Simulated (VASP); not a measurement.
# CoIr (P-6m2) in VASP: notebook

CoIr is run at these levels: PBEsol; tasks: single point.

All numbers are computed with VASP 6.6.1; they aren't measurements. Logs are shortened: lines on timing, memory, paths and dates and some standing lists are left out, and cuts for length are marked.

## 1. The cell of the first run

The structure is hexagonal, space group P-6m2 (No. 187). The conventional cell has a = 2.675 Å, b = 2.675 Å, c = 4.103 Å, α = 90.00°, β = 90.00°, γ = 120.00°. Within 3.4 Å of Co (site symmetry -6m2) lie 6 Ir at 2.57 Å and 6 Co at 2.67 Å. Ir (site symmetry -6m2) has 6 Co at 2.57 Å and 6 Ir at 2.67 Å within 3.4 Å.

## 2. Single point, PBEsol, collinear spin, ferromagnetic start

Contents of INCAR:

```
PREC = Accurate
ENCUT = 520
EDIFF = 1E-7
ISMEAR = -1
SIGMA = 0.1
LREAL = F
LASPH = T
NELM = 150
ALGO = Normal
ISIF = 2
LWAVE = F
LCHARG = F
ISPIN = 2
MAGMOM = 1.97 0.48
LORBIT = 11
NUPDOWN = 2.2
LMAXMIX = 4
GGA = PS
NBANDS = 20
```

Contents of KPOINTS:

```
regular mesh
0
Gamma
  12 12 7
```

Contents of POSCAR:

```
CoIr
1.0
    2.6746400000      0.0000000000      0.0000000000
   -1.3373200000      2.3163060000      0.0000000000
    0.0000000000      0.0000000000      4.1025210000
Co Ir
1 1
Direct
    0.0000000000      0.0000000000      0.0000000000
    0.6666666667      0.3333333333      0.5000000000
```

Potentials or basis: VASP PAW PBE potentials, release 64 (Co, Ir).

Launch:

```console
> cat potpaw_PBE.64/Co/POTCAR potpaw_PBE.64/Ir/POTCAR > POTCAR
> mpirun -np 1 vasp_std > vasp.out
```

OUTCAR:

```text
PREC = Accurate
   ENCUT = 520
   EDIFF = 1E-7
   ISMEAR = -1
   LREAL = F
   LASPH = T
   NELM = 150
   ISIF = 2
   ISPIN = 2
   LORBIT = 11
   NUPDOWN = 2.2
   GGA = PS

 ion  position               nearest neighbor table
   1  0.000  0.000  0.000-   2 2.57   2 2.57   2 2.57   2 2.57   2 2.57   2 2.57
   2  0.667  0.333  0.500-   1 2.57   1 2.57   1 2.57   1 2.57   1 2.57   1 2.57

  LATTYP: Found a hexagonal cell.
 ALAT       =     2.6746400000
 C/A-ratio  =     1.5338591362

  Lattice vectors:

 A1 = (   2.6746400000,   0.0000000000,   0.0000000000)
 A2 = (  -1.3373200000,   2.3163060000,   0.0000000000)
 A3 = (   0.0000000000,   0.0000000000,   4.1025210000)

Analysis of symmetry for initial positions (statically):
=====================================================================
 Subroutine PRICEL returns:
 Original cell was already a primitive cell.

 Routine SETGRP: Setting up the symmetry group for a
 hexagonal supercell.

 Subroutine GETGRP returns: Found 12 space group operations
 (whereof 12 operations were pure point group operations)
 out of a pool of 24 trial point group operations.

The static configuration has the point symmetry D_3h.

Analysis of symmetry for dynamics (positions and initial velocities):
=====================================================================
 Subroutine PRICEL returns:
 Original cell was already a primitive cell.

 Routine SETGRP: Setting up the symmetry group for a
 hexagonal supercell.

 Subroutine GETGRP returns: Found 12 space group operations
 (whereof 12 operations were pure point group operations)
 out of a pool of 24 trial point group operations.

The dynamic configuration has the point symmetry D_3h.

Analysis of structural, dynamic, and magnetic symmetry:
=====================================================================
 Subroutine PRICEL returns:
 Original cell was already a primitive cell.

 Routine SETGRP: Setting up the symmetry group for a
 hexagonal supercell.

 Subroutine GETGRP returns: Found 12 space group operations
 (whereof 12 operations were pure point group operations)
 out of a pool of 24 trial point group operations.

The overall configuration has the point symmetry D_3h.

 Subroutine INISYM returns: Found 12 space group operations
 (whereof 12 operations are pure point group operations),
 and found     1 'primitive' translations

----------------------------------------------------------------------------------------

                                     Primitive cell

  volume of cell :      25.4163

  direct lattice vectors                    reciprocal lattice vectors
     2.674640000  0.000000000  0.000000000     0.373882093  0.215860944  0.000000000
    -1.337320000  2.316306000  0.000000000     0.000000000  0.431721888  0.000000000
     0.000000000  0.000000000  4.102521000     0.000000000  0.000000000  0.243752561

  length of vectors
     2.674640000  2.674639839  4.102521000     0.431721862  0.431721888  0.243752561

  position of ions in fractional coordinates (direct lattice)
     0.000000000  0.000000000  0.000000000
     0.666666667  0.333333333  0.500000000

  ion indices of the primitive-cell ions
   primitive index   ion index
                 1           1
                 2           2

----------------------------------------------------------------------------------------

 KPOINTS: regular mesh

Automatic generation of k-mesh.
 Grid dimensions read from file:
 generate k-points for:   12   12    7

 Generating k-lattice:

  Cartesian coordinates                     Fractional coordinates (reciprocal lattice)
     0.031156841  0.017988412  0.000000000     0.083333333  0.000000000  0.000000000
     0.000000000  0.035976824  0.000000000     0.000000000  0.083333333  0.000000000
     0.000000000  0.000000000  0.034821794     0.000000000  0.000000000  0.142857143

  Length of vectors
     0.035976822  0.035976824  0.034821794

  Shift w.r.t. Gamma in fractional coordinates (k-lattice)
     0.000000000  0.000000000  0.000000000

 Subroutine IBZKPT returns following result:
 ===========================================

 Found     76 irreducible k-points:

 Following reciprocal coordinates:
            Coordinates               Weight
  0.000000  0.000000  0.000000      1.000000
  0.083333  0.000000  0.000000      6.000000
  0.166667  0.000000  0.000000      6.000000
  0.250000  0.000000  0.000000      6.000000
  0.333333  0.000000  0.000000      6.000000
  0.416667  0.000000  0.000000      6.000000
[... 16 lines left out ...]
  0.250000  0.000000  0.142857     12.000000
  0.333333  0.000000  0.142857     12.000000
 [... further k-points ...]
   k-points           NKPTS =     76   k-points in BZ     NKDIM =     76   number of bands    NBANDS=     20
   number of dos      NEDOS =    301   number of ions     NIONS =      2
   total plane-waves  NPLWV =  12800
   dimension x,y,z NGX =    20 NGY =   20 NGZ =   32
   dimension x,y,z NGXF=    40 NGYF=   40 NGZF=   64
   ions per type =               1   1
   NGX,Y,Z   is equivalent  to a cutoff of  12.43, 12.43, 12.97 a.u.
   NGXF,Y,Z  is equivalent  to a cutoff of  24.86, 24.86, 25.93 a.u.
 SYSTEM =  unknown system
   PREC   = accura    normal or accurate (medium, high low for compatibility)
   ISTART =      0    job   : 0-new  1-cont  2-samecut
   ICHARG =      2    charge: 1-file 2-atom 10-const
   ISPIN  =      2    spin polarized calculation?
   LNONCOLLINEAR =      F non collinear calculations
   LSORBIT =      F    spin-orbit coupling
   LASPH  =      T    aspherical Exc in radial PAW
   ENCUT  =  520.0 eV  38.22 Ry    6.18 a.u.   4.97  4.97  7.63*2*pi/ulx,y,z
   NELM   =    150;   NELMIN=  2; NELMDL= -5     # of ELM steps
   EDIFF  = 0.1E-06   stopping-criterion for ELM
   LREAL  =      F    real-space projection
   EDIFFG = 0.1E-05   stopping-criterion for IOM
   NSW    =      0    number of steps for IOM
   IBRION =     -1    ionic relax: 0-MD 1-quasi-New 2-CG
   NFREE  =      0    steps in history (QN), initial steepest desc. (CG)
   ISIF   =      2    stress and relaxation
   ISYM   =      2    0-nonsym 1-usesym 2-fastsym
   POTIM  = 0.5000    time-step for ionic-motion
   TEBEG  =    0.0;   TEEND  =   0.0 temperature during run
   PSTRESS=    0.0 pullay stress
   NELECT =      18.0000    total number of electrons
   NUPDOWN=       2.2000    fix difference up-down
   EMIN   =  10.00;   EMAX   =-10.00  energy-range for DOS
   EFERMI =   0.00;   METHOD = LEGACY
   ISMEAR =    -1;   SIGMA  =   0.10  broadening in eV -4-tet -1-fermi 0-gaus
   EFERMI_NEDOS =   21; number of points for ismear=-14 and -15
   IALGO  =     38    algorithm
   IMIX   =      4    mixing-type and parameters
     AMIX     =   0.40;   BMIX     =  1.00
     AMIX_MAG =   1.60;   BMIX_MAG =  1.00
  volume/ion in A,a.u.               =      12.71        85.76
  Fermi-wavevector in a.u.,A,eV,Ry     =   1.459245  2.757574 28.972203  2.129397
  Thomas-Fermi vector in A             =   2.575835
   LORBIT       =     11    0 simple, 1 ext, 2 COOP (PROOUT), +10 PAW based schemes
   GGA     = PS    functional components
   LHFCALC =     F    Hartree Fock is set to
   AEXX    =    0.0000 exact exchange contribution
   IVDW    =     0    specifies the selected vdW correction
   LEPSILON=     F    determine dielectric tensor
   LRPA    =     F    only Hartree local field effects (RPA)
 spin polarized calculation
  energy-cutoff  :      520.00
  volume of cell :       25.42
 maximum number of plane-waves:       705
 NGX is ok and might be reduce to    20
   NGX =  9   NGY =  9   NGZ = 15

 number of electron      18.0000009 magnetization       2.1999960

 Free energy of the ion-electron system (eV)
  ---------------------------------------------------
  ext. energy  EPLUGINS =         0.00000000
  ---------------------------------------------------
  free energy    TOTEN  =       -17.48752745 eV

  energy without entropy =      -17.40211793  energy(sigma->0) =      -17.44482269

 E-fermi :   9.7541     XC(G=0): -13.7543

 val. band max:        9.9537729424   @ k =   0.2500   0.0833   0.2857
 cond. band min:       9.7866190669   @ k =   0.2500   0.1667   0.1429
 fundamental gap:     -0.1671538755
 Fermi energy:         9.9575275690

 spin component 1

 k-point     1 :       0.0000    0.0000    0.0000
  band No.  band energies     occupation
      1      -0.3610      1.00000
      2       3.1430      1.00000
      3       6.4339      1.00000
      4       6.4339      1.00000
      5       7.0947      1.00000
      6       7.3299      1.00000
[... 12 lines left out ...]
     19      33.5402      0.00000
     20      33.5402      0.00000
[... 507 lines left out ...]
 k-point    24 :       0.3333    0.0000    0.1429
  band No.  band energies     occupation
      1       2.5529      1.00000
      2       4.1028      1.00000
      3       4.8199      1.00000
      4       6.0331      1.00000
      5       6.6909      1.00000
      6       7.0122      1.00000
[... 12 lines left out ...]
     19      31.2007      0.00000
     20      32.9038      0.00000

 [... further k-points ...]

 spin component 2

 k-point     1 :       0.0000    0.0000    0.0000
  band No.  band energies     occupation
      1      -0.2468      1.00000
      2       3.4793      1.00000
      3       6.7638      1.00000
      4       6.7638      1.00000
      5       8.5642      0.99999
      6       8.6839      0.99998
[... 12 lines left out ...]
     19      33.9249      0.00000
     20      33.9249      0.00000
[... 507 lines left out ...]
 k-point    24 :       0.3333    0.0000    0.1429
  band No.  band energies     occupation
      1       2.7619      1.00000
      2       4.4544      1.00000
      3       5.2417      1.00000
      4       6.7505      1.00000
      5       7.6861      1.00000
      6       8.3019      1.00000
[... 12 lines left out ...]
     19      31.3264      0.00000
     20      33.1450      0.00000

 [... further k-points ...]

------------------------ aborting loop because EDIFF is reached ----------------------------------------

  FORCE on cell =-STRESS in cart. coord.  units (eV):
  Direction    XX          YY          ZZ          XY          YZ          ZX
  --------------------------------------------------------------------------------------
  -------------------------------------------------------------------------------------
  Total       -0.6932296     -0.6932295      0.2741543      0.0000000     -0.0000000      0.0000000
  in kB      -43.6994103    -43.6994033     17.2819858      0.0000000     -0.0000000      0.0000000
  external PRESSURE =     -23.3722759 kB  Pullay stress =       0.0000000 kB

 VOLUME and BASIS-vectors are now :
 -----------------------------------------------------------------------------
  energy-cutoff  :      520.00
  volume of cell :       25.42
      direct lattice vectors                 reciprocal lattice vectors
     2.674640000  0.000000000  0.000000000     0.373882093  0.215860944  0.000000000
    -1.337320000  2.316306000  0.000000000     0.000000000  0.431721888  0.000000000
     0.000000000  0.000000000  4.102521000     0.000000000  0.000000000  0.243752561

 POSITION                                       TOTAL-FORCE (eV/Angst)
 -----------------------------------------------------------------------------------
      0.00000      0.00000      0.00000         0.000000     -0.000000      0.000000
      1.33732      0.77210      2.05126        -0.000000      0.000000      0.000000
 -----------------------------------------------------------------------------------
    total drift:                               -0.000000      0.000001      0.000000

  FREE ENERGIE OF THE ION-ELECTRON SYSTEM (eV)
  ---------------------------------------------------
  free  energy   TOTEN  =       -17.4875274474 eV

  energy  without entropy=      -17.4021179332  energy(sigma->0) =      -17.44482269

 total charge

# of ion       s       p       d       tot
------------------------------------------
    1        0.446   0.512   7.235   8.193
    2        0.718   0.752   7.002   8.472
--------------------------------------------------
tot          1.164   1.264  14.238  16.665

 magnetization (x)

# of ion       s       p       d       tot
------------------------------------------
    1       -0.003  -0.014   1.772   1.755
    2       -0.001  -0.026   0.474   0.447
--------------------------------------------------
tot         -0.004  -0.040   2.246   2.202
```

Wall time 2.1 min (1 thread of Intel Xeon 8259CL, shared host); peak memory 0.2 GiB.

What came out:

* Free energy: -17.4875 eV
* Pressure: -2.3 GPa
* Net moment: 2.20 μB per cell
* Site moments: Co +1.75; Ir +0.45 μB
* Valence electrons inside the program's atomic spheres: Co 8.19; Ir 8.47

Stress tensor (GPa, compression positive):
```
-4.37  0.00  0.00
 0.00 -4.37  0.00
 0.00  0.00  1.73
```

Caveat: the stress differs along the axes, from -4 to 2 GPa; the PAW data sets were made with another functional, which shifts forces and pressure a little; spin-orbit coupling is left out, which moves the levels of the heavy elements; the total moment is fixed, so each spin has its own Fermi level and the state may be an excited one.

## 3. Single point, PBEsol, collinear spin, ferromagnetic start

Contents of INCAR:

```
PREC = Accurate
ENCUT = 520
EDIFF = 1E-6
ISMEAR = -1
SIGMA = 0.1
LREAL = F
LASPH = T
NELM = 150
ALGO = Normal
ISIF = 2
LWAVE = F
LCHARG = T
ISPIN = 2
MAGMOM = 2.36 0.9
LORBIT = 11
NUPDOWN = 3.0
LMAXMIX = 4
GGA = PS
LELF = T
LVHAR = T
NBANDS = 20
```

Contents of KPOINTS:

```
Automatic mesh
0
Gamma
  12 12 7
```

POSCAR is that of step 2.

Potentials or basis: VASP PAW PBE potentials, release 64 (Co, Ir).

Launch:

```console
> cat potpaw_PBE.64/Co/POTCAR potpaw_PBE.64/Ir/POTCAR > POTCAR
> mpirun -np 1 vasp_std > vasp.out
```

OUTCAR:

```text
PREC = Accurate
   ENCUT = 520
   EDIFF = 1E-6
   ISMEAR = -1
   LREAL = F
   LASPH = T
   NELM = 150
   ISIF = 2
   ISPIN = 2
   LORBIT = 11
   NUPDOWN = 3.0
   GGA = PS

 ion  position               nearest neighbor table
   1  0.000  0.000  0.000-   2 2.57   2 2.57   2 2.57   2 2.57   2 2.57   2 2.57
   2  0.667  0.333  0.500-   1 2.57   1 2.57   1 2.57   1 2.57   1 2.57   1 2.57

  LATTYP: Found a hexagonal cell.
 ALAT       =     2.6746400000
 C/A-ratio  =     1.5338591362

  Lattice vectors:
[... 1319 lines left out ...]
  in kB       10.6772024     10.6772007     91.4365623     -0.0000000     -0.0000000      0.0000000
  external PRESSURE =      37.5969885 kB  Pullay stress =       0.0000000 kB

 VOLUME and BASIS-vectors are now :
 -----------------------------------------------------------------------------
  energy-cutoff  :      520.00
  volume of cell :       25.42
      direct lattice vectors                 reciprocal lattice vectors
     2.674640000  0.000000000  0.000000000     0.373882093  0.215860944  0.000000000
    -1.337320000  2.316306000  0.000000000     0.000000000  0.431721888  0.000000000
     0.000000000  0.000000000  4.102521000     0.000000000  0.000000000  0.243752561

 POSITION                                       TOTAL-FORCE (eV/Angst)
 -----------------------------------------------------------------------------------
      0.00000      0.00000      0.00000         0.000000      0.000000      0.000000
      1.33732      0.77210      2.05126        -0.000000     -0.000000      0.000000
 -----------------------------------------------------------------------------------
    total drift:                               -0.000000      0.000001      0.000000

  FREE ENERGIE OF THE ION-ELECTRON SYSTEM (eV)
  ---------------------------------------------------
  free  energy   TOTEN  =       -17.2907106069 eV

  energy  without entropy=      -17.2462044331  energy(sigma->0) =      -17.26845752

 total charge

# of ion       s       p       d       tot
------------------------------------------
    1        0.456   0.518   7.196   8.171
    2        0.718   0.754   7.028   8.500
--------------------------------------------------
tot          1.174   1.272  14.224  16.671

 magnetization (x)

# of ion       s       p       d       tot
------------------------------------------
    1        0.003  -0.003   2.100   2.101
    2        0.004   0.001   0.873   0.878
--------------------------------------------------
tot          0.007  -0.002   2.973   2.979
```

OSZICAR:

```text
N       E                     dE             d eps       ncg     rms          rms(c)
DAV:   1     0.117270833950E+03    0.11727E+03   -0.74768E+03  6160   0.100E+03
DAV:   2    -0.141618105603E+02   -0.13143E+03   -0.11760E+03  6212   0.246E+02
DAV:   3    -0.191735710766E+02   -0.50118E+01   -0.48854E+01  7008   0.581E+01
DAV:   4    -0.192564812992E+02   -0.82910E-01   -0.82837E-01  7568   0.624E+00
DAV:   5    -0.192589619224E+02   -0.24806E-02   -0.24804E-02  7236   0.102E+00    0.218E+01
DAV:   6    -0.224969584333E+02   -0.32380E+01   -0.18690E+01  6876   0.921E+01    0.292E+01
DAV:   7    -0.173806195453E+02    0.51163E+01   -0.13149E+01  7916   0.698E+01    0.671E+00
DAV:   8    -0.173463206290E+02    0.34299E-01   -0.33292E-01  7248   0.627E+00    0.315E+00
DAV:   9    -0.172979200945E+02    0.48401E-01   -0.49224E-02  9332   0.414E+00    0.119E+00
DAV:  10    -0.172915632396E+02    0.63569E-02   -0.15493E-02  9332   0.182E+00    0.355E-01
DAV:  11    -0.172908960670E+02    0.66717E-03   -0.31732E-03  8888   0.108E+00    0.151E-01
DAV:  12    -0.172907125797E+02    0.18349E-03   -0.17895E-04  8024   0.150E-01    0.575E-02
DAV:  13    -0.172907107216E+02    0.18582E-05   -0.17438E-05  7632   0.446E-02    0.262E-02
DAV:  14    -0.172907106069E+02    0.11465E-06   -0.21873E-06  4936   0.294E-02
   1 F= -.17290711E+02 E0= -.17268458E+02  d E =-.445062E-01  mag=     3.0000
```

stdout:

```text
POSCAR found type information on POSCAR CoIr
 POSCAR found :  2 types and       2 ions
 scaLAPACK will be used
 -----------------------------------------------------------------------------
|                                                                             |
|                                                                             |
|     You enforced a specific xc type in the INCAR file but a different       |
|     I HOPE YOU KNOW WHAT YOU ARE DOING!                                     |
|                                                                             |
 -----------------------------------------------------------------------------

 LDA part: xc-table for (Slater+PW92), standard interpolation
 POSCAR, INCAR and KPOINTS ok, starting setup
 FFT: planning ... GRIDC
 FFT: planning ... GRID_SOFT
 FFT: planning ... GRID
 WAVECAR not read
 entering main loop
```

Run time: 2 min. Hardware: 1 thread of Intel Xeon 8259CL, shared host; peak memory 0.19 GiB.

What came out:

```
Free energy                                           : -17.2907 eV
Pressure                                              : 3.8 GPa
Net moment                                            : 3.00 μB per cell
Site moments                                          : Co +2.10; Ir +0.88 μB
Valence electrons inside the program's atomic spheres : Co 8.17; Ir 8.50
```

Caveat: the stress differs along the axes, from 1 to 9 GPa; the PAW data sets were made with another functional, which shifts forces and pressure a little; spin-orbit coupling is left out, which moves the levels of the heavy elements; the total moment is fixed, so each spin has its own Fermi level and the state may be an excited one.
